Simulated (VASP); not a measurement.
# TaMoPb2 (R-3m) in VASP: single point with PBE

Aim: the single point of TaMoPb2 with PBE.

Program: VASP 6.6.1. These are calculated values, not measurements. Logs are shortened: lines on timing, memory, paths and dates and some standing lists are left out, and cuts for length are marked.

## (1) The cell of the first run

The structure is trigonal, space group R-3m (No. 166). Conventional cell: a = 3.697 Å, b = 3.697 Å, c = 17.891 Å, α = 90.00°, β = 90.00°, γ = 120.00°. Within 3.4 Å of Ta (site symmetry -3m) lie 6 Pb at 2.60 Å. Mo (site symmetry -3m) has 6 Pb at 2.61 Å within 3.4 Å. Pb (site symmetry 3m) has 3 Ta at 2.60 Å and 3 Mo at 2.61 Å within 3.4 Å.

## (2) Single point, PBE (C replaced by Pb, lengths x 1.176, strained)

INCAR reads:

```
PREC     = Accurate       # precision mode
ENCUT    = 520            # plane-wave cutoff, eV
EDIFF    = 1E-6           # SCF threshold, eV
ISMEAR   = 0              # smearing method
SIGMA    = 0.1            # smearing width, eV
LREAL    = False          # projectors in reciprocal space
LASPH    = True           # aspherical terms in the spheres
NELM     = 100            # most SCF steps
ALGO     = Normal         # electronic algorithm
ISIF     = 2              # what is computed and relaxed
LWAVE    = False          # write WAVECAR
LCHARG   = False          # write CHGCAR
GGA      = PE             # functional
NBANDS   = 34             # bands
```

KPOINTS reads:

```
Automatic mesh
0
Gamma
  15 15 15
```

POSCAR reads:

```
TaMoPb2
1.0
    1.8484235433      1.0671878303      5.9635092590
   -1.8484235433      1.0671878303      5.9635092590
    0.0000000000     -2.1343756606      5.9635092590
Ta Mo Pb
1 1 2
Direct
    0.0000000000      0.0000000000      0.0000000000
    0.5000000000      0.5000000000      0.5000000000
    0.2503530000      0.2503530000      0.2503530000
    0.7496470000      0.7496470000      0.7496470000
```

Potentials or basis: VASP PAW PBE potentials, release 64 (Ta_pv, Mo_sv, Pb_d).

Command:

```bash
> cat potpaw_PBE.64/Ta_pv/POTCAR potpaw_PBE.64/Mo_sv/POTCAR potpaw_PBE.64/Pb_d/POTCAR > POTCAR
> mpirun -np 1 vasp_std > vasp.out
```

OUTCAR:

```text
PREC = Accurate
   ENCUT = 520
   EDIFF = 1E-6
   ISMEAR = 0
   LREAL = False
   LASPH = True
   NELM = 100
   ISIF = 2
   GGA = PE

 ion  position               nearest neighbor table
   1  0.000  0.000  0.000-   4 2.60   3 2.60   4 2.60   4 2.60   3 2.60   3 2.60
   2  0.500  0.500  0.500-   3 2.61   4 2.61   3 2.61   3 2.61   4 2.61   4 2.61
   3  0.250  0.250  0.250-   1 2.60   1 2.60   1 2.60   2 2.61   2 2.61   2 2.61   4 3.66   4 3.66
                             4 3.66   4 3.68   4 3.68   4 3.68
   4  0.750  0.750  0.750-   1 2.60   1 2.60   1 2.60   2 2.61   2 2.61   2 2.61   3 3.66   3 3.66
                             3 3.66   3 3.68   3 3.68   3 3.68

  LATTYP: Found a trigonal (rhomboedric) cell.
 ALAT       =     6.3339562789
 COS(alpha) =     0.8296732514

  Lattice vectors:

 A1 = (   1.8484235433,   1.0671878303,   5.9635092590)
 A2 = (  -1.8484235433,   1.0671878303,   5.9635092590)
 A3 = (   0.0000000000,  -2.1343756606,   5.9635092590)

Analysis of symmetry for initial positions (statically):
=====================================================================
 Subroutine PRICEL returns:
 Original cell was already a primitive cell.

 Routine SETGRP: Setting up the symmetry group for a
 trigonal (rhombohedral) supercell.

 Subroutine GETGRP returns: Found 12 space group operations
 (whereof 12 operations were pure point group operations)
 out of a pool of 12 trial point group operations.

The static configuration has the point symmetry D_3d.

Analysis of symmetry for dynamics (positions and initial velocities):
=====================================================================
 Subroutine PRICEL returns:
 Original cell was already a primitive cell.

 Routine SETGRP: Setting up the symmetry group for a
 trigonal (rhombohedral) supercell.

 Subroutine GETGRP returns: Found 12 space group operations
 (whereof 12 operations were pure point group operations)
 out of a pool of 12 trial point group operations.

The dynamic configuration has the point symmetry D_3d.

 Subroutine INISYM returns: Found 12 space group operations
 (whereof 12 operations are pure point group operations),
 and found     1 'primitive' translations

----------------------------------------------------------------------------------------

                                     Primitive cell

  volume of cell :      70.5823

  direct lattice vectors                    reciprocal lattice vectors
     1.848423543  1.067187830  5.963509259     0.270500774  0.156173695  0.055895500
    -1.848423543  1.067187830  5.963509259    -0.270500774  0.156173695  0.055895500
     0.000000000 -2.134375661  5.963509259     0.000000000 -0.312347390  0.055895500

  length of vectors
     6.333956279  6.333956279  6.333956279     0.317309311  0.317309311  0.317309311

  position of ions in fractional coordinates (direct lattice)
     0.000000000  0.000000000  0.000000000
     0.500000000  0.500000000  0.500000000
     0.250353000  0.250353000  0.250353000
     0.749647000  0.749647000  0.749647000

  ion indices of the primitive-cell ions
   primitive index   ion index
                 1           1
                 2           2
                 3           3
                 4           4

----------------------------------------------------------------------------------------

 KPOINTS: Automatic mesh

Automatic generation of k-mesh.
 Grid dimensions read from file:
 generate k-points for:   15   15   15

 Generating k-lattice:

  Cartesian coordinates                     Fractional coordinates (reciprocal lattice)
     0.018033385  0.010411580  0.003726367     0.066666667  0.000000000 -0.000000000
    -0.018033385  0.010411580  0.003726367     0.000000000  0.066666667 -0.000000000
     0.000000000 -0.020823159  0.003726367    -0.000000000 -0.000000000  0.066666667

  Length of vectors
     0.021153954  0.021153954  0.021153954

  Shift w.r.t. Gamma in fractional coordinates (k-lattice)
     0.000000000  0.000000000  0.000000000

 Subroutine IBZKPT returns following result:
 ===========================================

 Found    344 irreducible k-points:

 Following reciprocal coordinates:
            Coordinates               Weight
  0.000000  0.000000  0.000000      1.000000
  0.066667  0.000000  0.000000      6.000000
  0.133333 -0.000000  0.000000      6.000000
  0.200000  0.000000  0.000000      6.000000
  0.266667 -0.000000  0.000000      6.000000
  0.333333 -0.000000  0.000000      6.000000
[... 16 lines left out ...]
  0.133333  0.133333  0.000000      6.000000
  0.200000  0.133333  0.000000     12.000000
 [... further k-points ...]
   k-points           NKPTS =    344   k-points in BZ     NKDIM =    344   number of bands    NBANDS=     34
   number of dos      NEDOS =    301   number of ions     NIONS =      4
   total plane-waves  NPLWV = 110592
   dimension x,y,z NGX =    48 NGY =   48 NGZ =   48
   dimension x,y,z NGXF=    96 NGYF=   96 NGZF=   96
   ions per type =               1   1   2
   NGX,Y,Z   is equivalent  to a cutoff of  12.60, 12.60, 12.60 a.u.
   NGXF,Y,Z  is equivalent  to a cutoff of  25.20, 25.20, 25.20 a.u.
 SYSTEM =  unknown system
   PREC   = accura    normal or accurate (medium, high low for compatibility)
   ISTART =      0    job   : 0-new  1-cont  2-samecut
   ICHARG =      2    charge: 1-file 2-atom 10-const
   ISPIN  =      1    spin polarized calculation?
   LNONCOLLINEAR =      F non collinear calculations
   LSORBIT =      F    spin-orbit coupling
   LASPH  =      T    aspherical Exc in radial PAW
   ENCUT  =  520.0 eV  38.22 Ry    6.18 a.u.  11.78 11.78 11.78*2*pi/ulx,y,z
   NELM   =    100;   NELMIN=  2; NELMDL= -5     # of ELM steps
   EDIFF  = 0.1E-05   stopping-criterion for ELM
   LREAL  =      F    real-space projection
   EDIFFG = 0.1E-04   stopping-criterion for IOM
   NSW    =      0    number of steps for IOM
   IBRION =     -1    ionic relax: 0-MD 1-quasi-New 2-CG
   NFREE  =      0    steps in history (QN), initial steepest desc. (CG)
   ISIF   =      2    stress and relaxation
   ISYM   =      2    0-nonsym 1-usesym 2-fastsym
   POTIM  = 0.5000    time-step for ionic-motion
   TEBEG  =    0.0;   TEEND  =   0.0 temperature during run
   PSTRESS=    0.0 pullay stress
   NELECT =      53.0000    total number of electrons
   NUPDOWN=      -1.0000    fix difference up-down
   EMIN   =  10.00;   EMAX   =-10.00  energy-range for DOS
   EFERMI =   0.00;   METHOD = LEGACY
   ISMEAR =     0;   SIGMA  =   0.10  broadening in eV -4-tet -1-fermi 0-gaus
   EFERMI_NEDOS =   21; number of points for ismear=-14 and -15
   IALGO  =     38    algorithm
   IMIX   =      4    mixing-type and parameters
     AMIX     =   0.40;   BMIX     =  1.00
     AMIX_MAG =   1.60;   BMIX_MAG =  1.00
  volume/ion in A,a.u.               =      17.65       119.08
  Fermi-wavevector in a.u.,A,eV,Ry     =   1.487996  2.811904 30.125076  2.214131
  Thomas-Fermi vector in A             =   2.601086
   LORBIT       =      0    0 simple, 1 ext, 2 COOP (PROOUT), +10 PAW based schemes
   GGA     = PE    functional components
   LHFCALC =     F    Hartree Fock is set to
   AEXX    =    0.0000 exact exchange contribution
   IVDW    =     0    specifies the selected vdW correction
   LEPSILON=     F    determine dielectric tensor
   LRPA    =     F    only Hartree local field effects (RPA)
 non-spin polarized calculation
 Gauss-broadening in eV      SIGMA  =   0.10
  energy-cutoff  :      520.00
  volume of cell :       70.58
 maximum number of plane-waves:      1917
   NGX = 23   NGY = 23   NGZ = 23

 number of electron      52.9999999 magnetization

 Free energy of the ion-electron system (eV)
  ---------------------------------------------------
  ext. energy  EPLUGINS =         0.00000000
  ---------------------------------------------------
  free energy    TOTEN  =       -21.68758685 eV

  energy without entropy =      -21.65625944  energy(sigma->0) =      -21.67192314

 E-fermi :  11.8004     XC(G=0): -12.7931

 val. band max:       11.7991108750   @ k =  -0.4000  -0.4000   0.2000
 cond. band min:      11.8004924094   @ k =   0.0667   0.0667   0.0000
 fundamental gap:      0.0013815344
 Fermi energy:        11.8003763498

 k-point     1 :       0.0000    0.0000    0.0000
  band No.  band energies     occupation
      1     -49.0367      2.00000
      2     -23.4820      2.00000
      3     -23.3301      2.00000
      4     -23.3301      2.00000
      5     -23.2599      2.00000
      6     -23.2599      2.00000
[... 26 lines left out ...]
     33      16.1249      0.00000
     34      17.2186      0.00000

 k-point     2 :       0.0667    0.0000    0.0000
  band No.  band energies     occupation
      1     -49.0365      2.00000
      2     -23.4796      2.00000
      3     -23.3328      2.00000
      4     -23.3307      2.00000
      5     -23.2655      2.00000
      6     -23.2613      2.00000
[... 26 lines left out ...]
     33      16.4948      0.00000
     34      17.3153      0.00000

 k-point     3 :       0.1333   -0.0000    0.0000
  band No.  band energies     occupation
      1     -49.0359      2.00000
      2     -23.4730      2.00000
      3     -23.3413      2.00000
      4     -23.3325      2.00000
      5     -23.2803      2.00000
      6     -23.2653      2.00000
[... 26 lines left out ...]
     33      17.1767      0.00000
     34      17.5067      0.00000
[... 704 lines left out ...]
 k-point    23 :       0.1333    0.1333    0.0000
  band No.  band energies     occupation
      1     -49.0359      2.00000
      2     -23.4717      2.00000
      3     -23.3414      2.00000
      4     -23.3312      2.00000
      5     -23.2807      2.00000
      6     -23.2666      2.00000
[... 26 lines left out ...]
     33      17.3085      0.00000
     34      17.5203      0.00000

 k-point    24 :       0.2000    0.1333    0.0000
  band No.  band energies     occupation
      1     -49.0353      2.00000
      2     -23.4658      2.00000
      3     -23.3500      2.00000
      4     -23.3333      2.00000
      5     -23.2924      2.00000
      6     -23.2708      2.00000
[... 26 lines left out ...]
     33      17.3057      0.00000
     34      17.8729      0.00000

 [... further k-points ...]

------------------------ aborting loop because EDIFF is reached ----------------------------------------

  FORCE on cell =-STRESS in cart. coord.  units (eV):
  Direction    XX          YY          ZZ          XY          YZ          ZX
  --------------------------------------------------------------------------------------
  -------------------------------------------------------------------------------------
  Total       25.2963056     25.2963056     23.4064947      0.0000000      0.0000000      0.0000000
  in kB      574.2118863    574.2118863    531.3142434      0.0000000      0.0000000      0.0000000
  external PRESSURE =     559.9126720 kB  Pullay stress =       0.0000000 kB

 VOLUME and BASIS-vectors are now :
 -----------------------------------------------------------------------------
  energy-cutoff  :      520.00
  volume of cell :       70.58
      direct lattice vectors                 reciprocal lattice vectors
     1.848423543  1.067187830  5.963509259     0.270500774  0.156173695  0.055895500
    -1.848423543  1.067187830  5.963509259    -0.270500774  0.156173695  0.055895500
     0.000000000 -2.134375661  5.963509259     0.000000000 -0.312347390  0.055895500

 POSITION                                       TOTAL-FORCE (eV/Angst)
 -----------------------------------------------------------------------------------
      0.00000      0.00000      0.00000         0.000000     -0.000000     -0.000000
      0.00000      0.00000      8.94526        -0.000000     -0.000000     -0.000000
      0.00000      0.00000      4.47895         0.000000      0.000000     -1.210980
      0.00000      0.00000     13.41158         0.000000     -0.000000      1.210980
 -----------------------------------------------------------------------------------
    total drift:                                0.000000      0.000000     -0.000000

  FREE ENERGIE OF THE ION-ELECTRON SYSTEM (eV)
  ---------------------------------------------------
  free  energy   TOTEN  =       -21.6875868455 eV

  energy  without entropy=      -21.6562594379  energy(sigma->0) =      -21.67192314
```

It took 13 min on 1 thread of Intel Xeon 6975P-C (Granite Rapids), shared host; peak memory 0.93 GiB.

What came out:

- Free energy: -21.6876 eV
- Pressure: 56.0 GPa
- Largest force: 1.211 eV/Å
- Band gap on the k mesh: zero (an odd number of electrons rules out a gap without spin polarisation)

Forces in eV/Å, atoms in the order of the input:
```
Ta   0.000  0.000  0.000
Mo   0.000  0.000  0.000
Pb   0.000  0.000 -1.211
Pb   0.000  0.000  1.211
```

Stress tensor (GPa, compression positive):
```
57.42  0.00  0.00
 0.00 57.42  0.00
 0.00  0.00 53.13
```

Levels at points of the mesh, in eV from the Fermi level:
| k point | band 25 | band 26 | band 27 | band 28 | band 29 | band 30 |
| --- | --- | --- | --- | --- | --- | --- |
| (0.00, 0.00, 0.00) | -0.98 | 0.16 | 0.16 | 0.58 | 0.58 | 1.30 |

Caveat: the cell differs from its parent crystal (C replaced by Pb, lengths x 1.176, strained); the cell stands under pressure; spin-orbit coupling is left out, which moves the levels of the heavy elements; forces of over 1 eV/Å act on the atoms, so gaps and moduli don't describe the material at rest.
